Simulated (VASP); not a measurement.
# CuPd (R-3m) in VASP: further runs, part 2 of 2

VASP 6.6.1. Earlier steps stand in the parts before.

## 4. Electric field gradients, r2SCAN (9.39 Å³/atom)

This run uses another cell than the first one, of 9.39 Å³/atom.

File POSCAR:

```
CuPd
1.0
    1.2027339860      0.6943987906      3.7460268506
   -1.2027339860      0.6943987906      3.7460268506
    0.0000000000     -1.3887975811      3.7460268506
Cu Pd
1 1
Direct
    0.0000000000      0.0000000000      0.0000000000
    0.5000000000      0.5000000000      0.5000000000
```

File INCAR.step1:

```
PREC     = Accurate       # precision mode
ENCUT    = 520            # plane-wave cutoff, eV
ISMEAR   = -1             # smearing method
SIGMA    = 0.05           # smearing width, eV
LREAL    = False          # projectors in reciprocal space
LASPH    = True           # aspherical terms in the spheres
NELM     = 60             # most SCF steps
NBANDS   = 18             # bands
GGA      = PE             # functional
ALGO     = Normal         # electronic algorithm
EDIFF    = 1E-4           # SCF threshold, eV
LWAVE    = True           # write WAVECAR
LCHARG   = False          # write CHGCAR
```

File INCAR.step2:

```
PREC     = Accurate       # precision mode
ENCUT    = 520            # plane-wave cutoff, eV
EDIFF    = 1E-8           # SCF threshold, eV
ISMEAR   = -1             # smearing method
SIGMA    = 0.05           # smearing width, eV
LREAL    = False          # projectors in reciprocal space
LASPH    = True           # aspherical terms in the spheres
NELM     = 60             # most SCF steps
ALGO     = Normal         # electronic algorithm
ISIF     = 2              # what is computed and relaxed
LWAVE    = False          # write WAVECAR
LCHARG   = False          # write CHGCAR
METAGGA  = R2SCAN         # meta-GGA
LMIXTAU  = True         
LEFG     = True         
NBANDS   = 18             # bands
ISTART   = 1
```

File KPOINTS:

```
Automatic mesh
0
Gamma
  15 15 15
```

Potentials or basis: VASP PAW PBE potentials, release 64 (Cu, Pd).

Launch:

```sh
$ cat potpaw_PBE.64/Cu/POTCAR potpaw_PBE.64/Pd/POTCAR > POTCAR
$ cp INCAR.step1 INCAR
$ mpirun -np 1 vasp_std > vasp.out
$ cp INCAR.step2 INCAR
$ mpirun -np 1 vasp_std > vasp.out
```

OUTCAR:

```text
PREC = Accurate
   ENCUT = 520
   EDIFF = 1E-8
   ISMEAR = -1
   LREAL = False
   LASPH = True
   NELM = 60
   ISIF = 2
   METAGGA = R2SCAN
   ISTART = 1

 ion  position               nearest neighbor table
   1  0.000  0.000  0.000-   2 2.33   2 2.33   2 2.33   2 2.33   2 2.33   2 2.33
   2  0.500  0.500  0.500-   1 2.33   1 2.33   1 2.33   1 2.33   1 2.33   1 2.33

  LATTYP: Found a trigonal (rhomboedric) cell.
 ALAT       =     3.9951815837
 COS(alpha) =     0.8187424457

  Lattice vectors:

 A1 = (   1.2027339860,   0.6943987906,   3.7460268506)
 A2 = (  -1.2027339860,   0.6943987906,   3.7460268506)
 A3 = (   0.0000000000,  -1.3887975811,   3.7460268506)

Analysis of symmetry for initial positions (statically):
=====================================================================
 Subroutine PRICEL returns:
 Original cell was already a primitive cell.

 Routine SETGRP: Setting up the symmetry group for a
 trigonal (rhombohedral) supercell.

 Subroutine GETGRP returns: Found 12 space group operations
 (whereof 12 operations were pure point group operations)
 out of a pool of 12 trial point group operations.

The static configuration has the point symmetry D_3d.

Analysis of symmetry for dynamics (positions and initial velocities):
=====================================================================
 Subroutine PRICEL returns:
 Original cell was already a primitive cell.

 Routine SETGRP: Setting up the symmetry group for a
 trigonal (rhombohedral) supercell.

 Subroutine GETGRP returns: Found 12 space group operations
 (whereof 12 operations were pure point group operations)
 out of a pool of 12 trial point group operations.

The dynamic configuration has the point symmetry D_3d.

 Subroutine INISYM returns: Found 12 space group operations
 (whereof 12 operations are pure point group operations),
 and found     1 'primitive' translations

----------------------------------------------------------------------------------------

                                     Primitive cell

  volume of cell :      18.7716

  direct lattice vectors                    reciprocal lattice vectors
     1.202733986  0.694398791  3.746026851     0.415719524  0.240015779  0.088983167
    -1.202733986  0.694398791  3.746026851    -0.415719524  0.240015779  0.088983167
     0.000000000 -1.388797581  3.746026851     0.000000000 -0.480031558  0.088983167

  length of vectors
     3.995181584  3.995181584  3.995181584     0.488209280  0.488209280  0.488209280

  position of ions in fractional coordinates (direct lattice)
     0.000000000  0.000000000  0.000000000
     0.500000000  0.500000000  0.500000000

  ion indices of the primitive-cell ions
   primitive index   ion index
                 1           1
                 2           2

----------------------------------------------------------------------------------------

 KPOINTS: Automatic mesh

Automatic generation of k-mesh.
 Grid dimensions read from file:
 generate k-points for:   15   15   15
[... 71 lines left out ...]
   ISYM   =      2    0-nonsym 1-usesym 2-fastsym
   POTIM  = 0.5000    time-step for ionic-motion
   TEBEG  =    0.0;   TEEND  =   0.0 temperature during run
   PSTRESS=    0.0 pullay stress
   NELECT =      21.0000    total number of electrons
   NUPDOWN=      -1.0000    fix difference up-down
   EMIN   =  10.00;   EMAX   =-10.00  energy-range for DOS
   EFERMI =   0.00;   METHOD = LEGACY
   ISMEAR =    -1;   SIGMA  =   0.05  broadening in eV -4-tet -1-fermi 0-gaus
   EFERMI_NEDOS =   21; number of points for ismear=-14 and -15
   IALGO  =     38    algorithm
   IMIX   =      4    mixing-type and parameters
     AMIX     =   0.40;   BMIX     =  1.00
     AMIX_MAG =   1.60;   BMIX_MAG =  1.00
  volume/ion in A,a.u.               =       9.39        63.34
  Fermi-wavevector in a.u.,A,eV,Ry     =   1.699473  3.211539 39.296480  2.888210
  Thomas-Fermi vector in A             =   2.779784
   LORBIT       =      0    0 simple, 1 ext, 2 COOP (PROOUT), +10 PAW based schemes
   METAGGA = R2SCAN    functional components
   LHFCALC =     F    Hartree Fock is set to
   AEXX    =    0.0000 exact exchange contribution
   IVDW    =     0    specifies the selected vdW correction
   LEPSILON=     F    determine dielectric tensor
   LRPA    =     F    only Hartree local field effects (RPA)
 non-spin polarized calculation
  energy-cutoff  :      520.00
  volume of cell :       18.77
 maximum number of plane-waves:       523
 NGX is ok and might be reduce to    30
   NGX = 15   NGY = 15   NGZ = 15

 number of electron      21.0000003 magnetization

 Free energy of the ion-electron system (eV)
  ---------------------------------------------------
  ext. energy  EPLUGINS =         0.00000000
  ---------------------------------------------------
  free energy    TOTEN  =       -31.21246288 eV

  energy without entropy =      -31.20752635  energy(sigma->0) =      -31.20999462

 E-fermi :  14.9880     XC(G=0): -16.5441

 val. band max:       14.9735930520   @ k =  -0.2000  -0.2667   0.1333
 cond. band min:      14.9881806300   @ k =   0.4000   0.0000   0.0000
 fundamental gap:      0.0145875780
 Fermi energy:        14.9879724503

 k-point     1 :       0.0000    0.0000    0.0000
  band No.  band energies     occupation
      1       3.4712      2.00000
      2       6.3169      2.00000
      3       9.5558      2.00000
      4       9.5558      2.00000
      5      10.5143      2.00000
      6      10.5143      2.00000
[... 481 lines left out ...]
      5      10.4085      2.00000
      6      10.9296      2.00000
[... 10 lines left out ...]
     17      36.1646      0.00000
     18      38.1721      0.00000

 [... further k-points ...]

------------------------ aborting loop because EDIFF is reached ----------------------------------------

  FORCE on cell =-STRESS in cart. coord.  units (eV):
  Direction    XX          YY          ZZ          XY          YZ          ZX
  --------------------------------------------------------------------------------------
  -------------------------------------------------------------------------------------
  Total       18.0748170     18.0748170     18.7846956     -0.0000000      0.0000000      0.0000000
  in kB     1542.7083020   1542.7083020   1603.2973330     -0.0000000      0.0000000      0.0000000
  external PRESSURE =    1562.9046457 kB  Pullay stress =       0.0000000 kB

 VOLUME and BASIS-vectors are now :
 -----------------------------------------------------------------------------
  energy-cutoff  :      520.00
  volume of cell :       18.77
      direct lattice vectors                 reciprocal lattice vectors
     1.202733986  0.694398791  3.746026851     0.415719524  0.240015779  0.088983167
    -1.202733986  0.694398791  3.746026851    -0.415719524  0.240015779  0.088983167
     0.000000000 -1.388797581  3.746026851     0.000000000 -0.480031558  0.088983167

 POSITION                                       TOTAL-FORCE (eV/Angst)
 -----------------------------------------------------------------------------------
      0.00000      0.00000      0.00000        -0.000000     -0.000000      0.000000
      0.00000      0.00000      5.61904         0.000000      0.000000     -0.000000
 -----------------------------------------------------------------------------------
    total drift:                               -0.000000      0.000000      0.000000

  FREE ENERGIE OF THE ION-ELECTRON SYSTEM (eV)
  ---------------------------------------------------
  free  energy   TOTEN  =       -31.2124628781 eV

  energy  without entropy=      -31.2075263545  energy(sigma->0) =      -31.20999462

 Electric field gradients (V/A^2)
---------------------------------------------------------------------
 ion       V_xx      V_yy      V_zz      V_xy      V_xz      V_yz
---------------------------------------------------------------------
   1      20.352    20.352   -40.705     0.000     0.000    -0.000
   2      -9.893    -9.893    19.785     0.000     0.000    -0.000
---------------------------------------------------------------------

 Electric field gradients after diagonalization (V/A^2)
 (convention: |V_zz| > |V_xx| > |V_yy|)
----------------------------------------------------------------------
 ion       V_xx      V_yy      V_zz     asymmetry (V_yy - V_xx)/ V_zz
----------------------------------------------------------------------
   1      20.352    20.352   -40.705       0.000
   2      -9.893    -9.893    19.785       0.000
----------------------------------------------------------------------

           NMR quadrupolar parameters

 Cq : quadrupolar parameter    Cq=e*Q*V_zz/h
 eta: asymmetry parameters     (V_yy - V_xx)/ V_zz
 Q  : nuclear electric quadrupole moment in mb (millibarn)
----------------------------------------------------------------------
 ion       Cq(MHz)       eta       Q (mb)
----------------------------------------------------------------------
   1      -0.098       0.000       1.000
   2       0.048       0.000       1.000
----------------------------------------------------------------------
```

Run time: 10 min. Hardware: 1 thread of Intel Xeon 6975P-C (Granite Rapids), shared host; peak memory 0.27 GiB.

Results:

- Free energy: -31.2125 eV
- Pressure: 156.3 GPa
- Band gap on the k mesh: zero (an odd number of electrons rules out a gap without spin polarisation)
- Largest electric field gradient by atom: Cu -40.7; Pd +19.8 V/Å²

Stress tensor (GPa, compression positive):
```
154.27   0.00   0.00
  0.00 154.27   0.00
  0.00   0.00 160.33
```

Electric field gradients, principal values (V/Å²):
```tsv
atom	least	middle	greatest (by size)
1 Cu	20.352	20.352	-40.705
2 Pd	-9.893	-9.893	19.785
```

Caveat: the stress differs along the axes, from 154 to 160 GPa; without QUAD_EFG the Cq values of the log hold for a quadrupole moment of 1 mb, not for the nuclei; the PAW data sets were made with another functional, which shifts forces and pressure a little.

## 5. Electric field gradients, r2SCAN (13.41 Å³/atom)

This run uses another cell than the first one, of 13.41 Å³/atom.

File POSCAR:

```
CuPd
1.0
    1.3545766024      0.7820651660      4.2189548006
   -1.3545766024      0.7820651660      4.2189548006
    0.0000000000     -1.5641303321      4.2189548006
Cu Pd
1 1
Direct
    0.0000000000      0.0000000000      0.0000000000
    0.5000000000      0.5000000000      0.5000000000
```

File INCAR.step1:

```
SYSTEM = CuPd
PREC     = Accurate       ! precision mode
ENCUT    = 520            ! plane-wave cutoff, eV
ISMEAR   = -1             ! smearing method
SIGMA    = 0.05           ! smearing width, eV
LREAL    = .False.        ! projectors in reciprocal space
LASPH    = .True.         ! aspherical terms in the spheres
NELM     = 80             ! most SCF steps
NBANDS   = 18             ! bands
GGA      = PE             ! functional
ALGO     = Normal         ! electronic algorithm
EDIFF    = 1E-4           ! SCF threshold, eV
LWAVE    = .True.         ! write WAVECAR
LCHARG   = .False.        ! write CHGCAR
```

File INCAR.step2:

```
SYSTEM = CuPd
PREC     = Accurate       ! precision mode
ENCUT    = 520            ! plane-wave cutoff, eV
EDIFF    = 1E-8           ! SCF threshold, eV
ISMEAR   = -1             ! smearing method
SIGMA    = 0.05           ! smearing width, eV
LREAL    = .False.        ! projectors in reciprocal space
LASPH    = .True.         ! aspherical terms in the spheres
NELM     = 80             ! most SCF steps
ALGO     = Normal         ! electronic algorithm
ISIF     = 2              ! what is computed and relaxed
LWAVE    = .False.        ! write WAVECAR
LCHARG   = .False.        ! write CHGCAR
METAGGA  = R2SCAN         ! meta-GGA
LMIXTAU  = .True.       
LEFG     = .True.       
NBANDS   = 18             ! bands
ISTART   = 1
```

File KPOINTS:

```
regular mesh
0
Gamma
  15 15 15
  0 0 0
```

Potentials or basis: VASP PAW PBE potentials, release 64 (Cu, Pd).

Launch:

```sh
$ cat potpaw_PBE.64/Cu/POTCAR potpaw_PBE.64/Pd/POTCAR > POTCAR
$ cp INCAR.step1 INCAR
$ mpirun -np 1 vasp_std > vasp.out
$ cp INCAR.step2 INCAR
$ mpirun -np 1 vasp_std > vasp.out
```

OUTCAR:

```text
SYSTEM = CuPd
   PREC = Accurate
   ENCUT = 520
   EDIFF = 1E-8
   ISMEAR = -1
   LREAL = .False.
   LASPH = .True.
   NELM = 80
   ISIF = 2
   METAGGA = R2SCAN
   ISTART = 1

 ion  position               nearest neighbor table
   1  0.000  0.000  0.000-   2 2.63   2 2.63   2 2.63   2 2.63   2 2.63   2 2.63
   2  0.500  0.500  0.500-   1 2.63   1 2.63   1 2.63   1 2.63   1 2.63   1 2.63

  LATTYP: Found a trigonal (rhomboedric) cell.
 ALAT       =     4.4995647906
 COS(alpha) =     0.8187424457

  Lattice vectors:

 A1 = (   1.3545766024,   0.7820651660,   4.2189548006)
 A2 = (  -1.3545766024,   0.7820651660,   4.2189548006)
 A3 = (   0.0000000000,  -1.5641303321,   4.2189548006)

Analysis of symmetry for initial positions (statically):
=====================================================================
 Subroutine PRICEL returns:
 Original cell was already a primitive cell.

 Routine SETGRP: Setting up the symmetry group for a
 trigonal (rhombohedral) supercell.

 Subroutine GETGRP returns: Found 12 space group operations
 (whereof 12 operations were pure point group operations)
 out of a pool of 12 trial point group operations.

The static configuration has the point symmetry D_3d.

Analysis of symmetry for dynamics (positions and initial velocities):
=====================================================================
 Subroutine PRICEL returns:
 Original cell was already a primitive cell.

 Routine SETGRP: Setting up the symmetry group for a
 trigonal (rhombohedral) supercell.

 Subroutine GETGRP returns: Found 12 space group operations
 (whereof 12 operations were pure point group operations)
 out of a pool of 12 trial point group operations.
[... 159 lines left out ...]
      2       3.1768      2.00000
      3       5.3035      2.00000
      4       5.3035      2.00000
      5       5.7653      2.00000
      6       5.7653      2.00000
[... 481 lines left out ...]
      5       5.7488      2.00000
      6       6.0365      2.00000
[... 10 lines left out ...]
     17      29.2960      0.00000
     18      29.5219      0.00000

 [... further k-points ...]

------------------------ aborting loop because EDIFF is reached ----------------------------------------

  FORCE on cell =-STRESS in cart. coord.  units (eV):
  Direction    XX          YY          ZZ          XY          YZ          ZX
  --------------------------------------------------------------------------------------
  -------------------------------------------------------------------------------------
  Total       -0.0034080     -0.0034080      0.1053846     -0.0000000     -0.0000000      0.0000000
  in kB       -0.2036125     -0.2036125      6.2962944     -0.0000000     -0.0000000      0.0000000
  external PRESSURE =       1.9630231 kB  Pullay stress =       0.0000000 kB

 VOLUME and BASIS-vectors are now :
 -----------------------------------------------------------------------------
  energy-cutoff  :      520.00
  volume of cell :       26.82
      direct lattice vectors                 reciprocal lattice vectors
     1.354576602  0.782065166  4.218954801     0.369119029  0.213110971  0.079008510
    -1.354576602  0.782065166  4.218954801    -0.369119029  0.213110971  0.079008510
     0.000000000 -1.564130332  4.218954801     0.000000000 -0.426221941  0.079008510

 POSITION                                       TOTAL-FORCE (eV/Angst)
 -----------------------------------------------------------------------------------
      0.00000      0.00000      0.00000         0.000000     -0.000000      0.000000
      0.00000     -0.00000      6.32843         0.000000      0.000000      0.000000
 -----------------------------------------------------------------------------------
    total drift:                                0.000000     -0.000000      0.000000

  FREE ENERGIE OF THE ION-ELECTRON SYSTEM (eV)
  ---------------------------------------------------
  free  energy   TOTEN  =       -33.9635455898 eV

  energy  without entropy=      -33.9546710674  energy(sigma->0) =      -33.95910833

 Electric field gradients (V/A^2)
---------------------------------------------------------------------
 ion       V_xx      V_yy      V_zz      V_xy      V_xz      V_yz
---------------------------------------------------------------------
   1      10.000    10.000   -20.000    -0.000     0.000     0.000
   2      -1.480    -1.480     2.960    -0.000    -0.000     0.000
---------------------------------------------------------------------

 Electric field gradients after diagonalization (V/A^2)
 (convention: |V_zz| > |V_xx| > |V_yy|)
----------------------------------------------------------------------
 ion       V_xx      V_yy      V_zz     asymmetry (V_yy - V_xx)/ V_zz
----------------------------------------------------------------------
   1      10.000    10.000   -20.000       0.000
   2      -1.480    -1.480     2.960       0.000
----------------------------------------------------------------------

           NMR quadrupolar parameters

 Cq : quadrupolar parameter    Cq=e*Q*V_zz/h
 eta: asymmetry parameters     (V_yy - V_xx)/ V_zz
 Q  : nuclear electric quadrupole moment in mb (millibarn)
----------------------------------------------------------------------
 ion       Cq(MHz)       eta       Q (mb)
----------------------------------------------------------------------
   1      -0.048       0.000       1.000
   2       0.007       0.000       1.000
----------------------------------------------------------------------
```

OUTCAR.step1:

```text
SYSTEM = CuPd
   PREC = Accurate
   ENCUT = 520
   ISMEAR = -1
   LREAL = .False.
   LASPH = .True.
[... 726 lines left out ...]
      0.00000      0.00000      0.00000        -0.000000      0.000000     -0.000000
      0.00000     -0.00000      6.32843         0.000000     -0.000000      0.000000
 -----------------------------------------------------------------------------------
    total drift:                                0.000000     -0.000000      0.000000

  FREE ENERGIE OF THE ION-ELECTRON SYSTEM (eV)
  ---------------------------------------------------
  free  energy   TOTEN  =        -9.1221498507 eV

  energy  without entropy=       -9.1126921263  energy(sigma->0) =       -9.11742099
```

Run time: 13 min. Hardware: 1 thread of Intel Xeon 6975P-C (Granite Rapids), shared host; peak memory 0.35 GiB.

What came out:

- Free energy: -33.9635 eV
- Pressure: 0.2 GPa
- Band gap on the k mesh: zero (an odd number of electrons rules out a gap without spin polarisation)
- Largest electric field gradient by atom: Cu -20.0; Pd +3.0 V/Å²

Stress tensor (GPa, compression positive):
```
-0.02  0.00  0.00
 0.00 -0.02  0.00
 0.00  0.00  0.63
```

Electric field gradients, principal values (V/Å²):
```csv
atom,least,middle,greatest (by size)
1 Cu,10.000,10.000,-20.000
2 Pd,-1.480,-1.480,2.960
```

Caveat: without QUAD_EFG the Cq values of the log hold for a quadrupole moment of 1 mb, not for the nuclei; the PAW data sets were made with another functional, which shifts forces and pressure a little.

## 6. Overview

| cell | gap on the mesh (eV) | pressure (GPa) |
| --- | --- | --- |
| a = 3.687 Å, angles 35.0°, 2 atoms | none | 475.2 |
| a = 3.795 Å, angles 35.0°, 2 atoms | none | 328.3 |
| a = 3.995 Å, angles 35.0°, 2 atoms | none | 156.3 |
| a = 4.500 Å, angles 35.0°, 2 atoms | none | 0.2 |

Alike in all rows: task electric field gradients; level r2SCAN; potentials or basis VASP PAW PBE potentials, release 64 (Cu, Pd); no spin polarisation; k mesh 15 × 15 × 15; cutoff (eV) 520; smearing fermi-dirac 0.05 eV.

Caveats: the PAW data sets were made with another functional, which shifts forces and pressure a little; the stress differs along the axes, from 471 to 483 GPa (at least some runs); the stress differs along the axes, from 325 to 334 GPa (at least some runs); the stress differs along the axes, from 154 to 160 GPa (at least some runs).

Total energies depend on the potentials used, so only differences within one code and one set of settings carry meaning.

The gap in the log of VASP goes by the Fermi energy; the results here count the filled bands.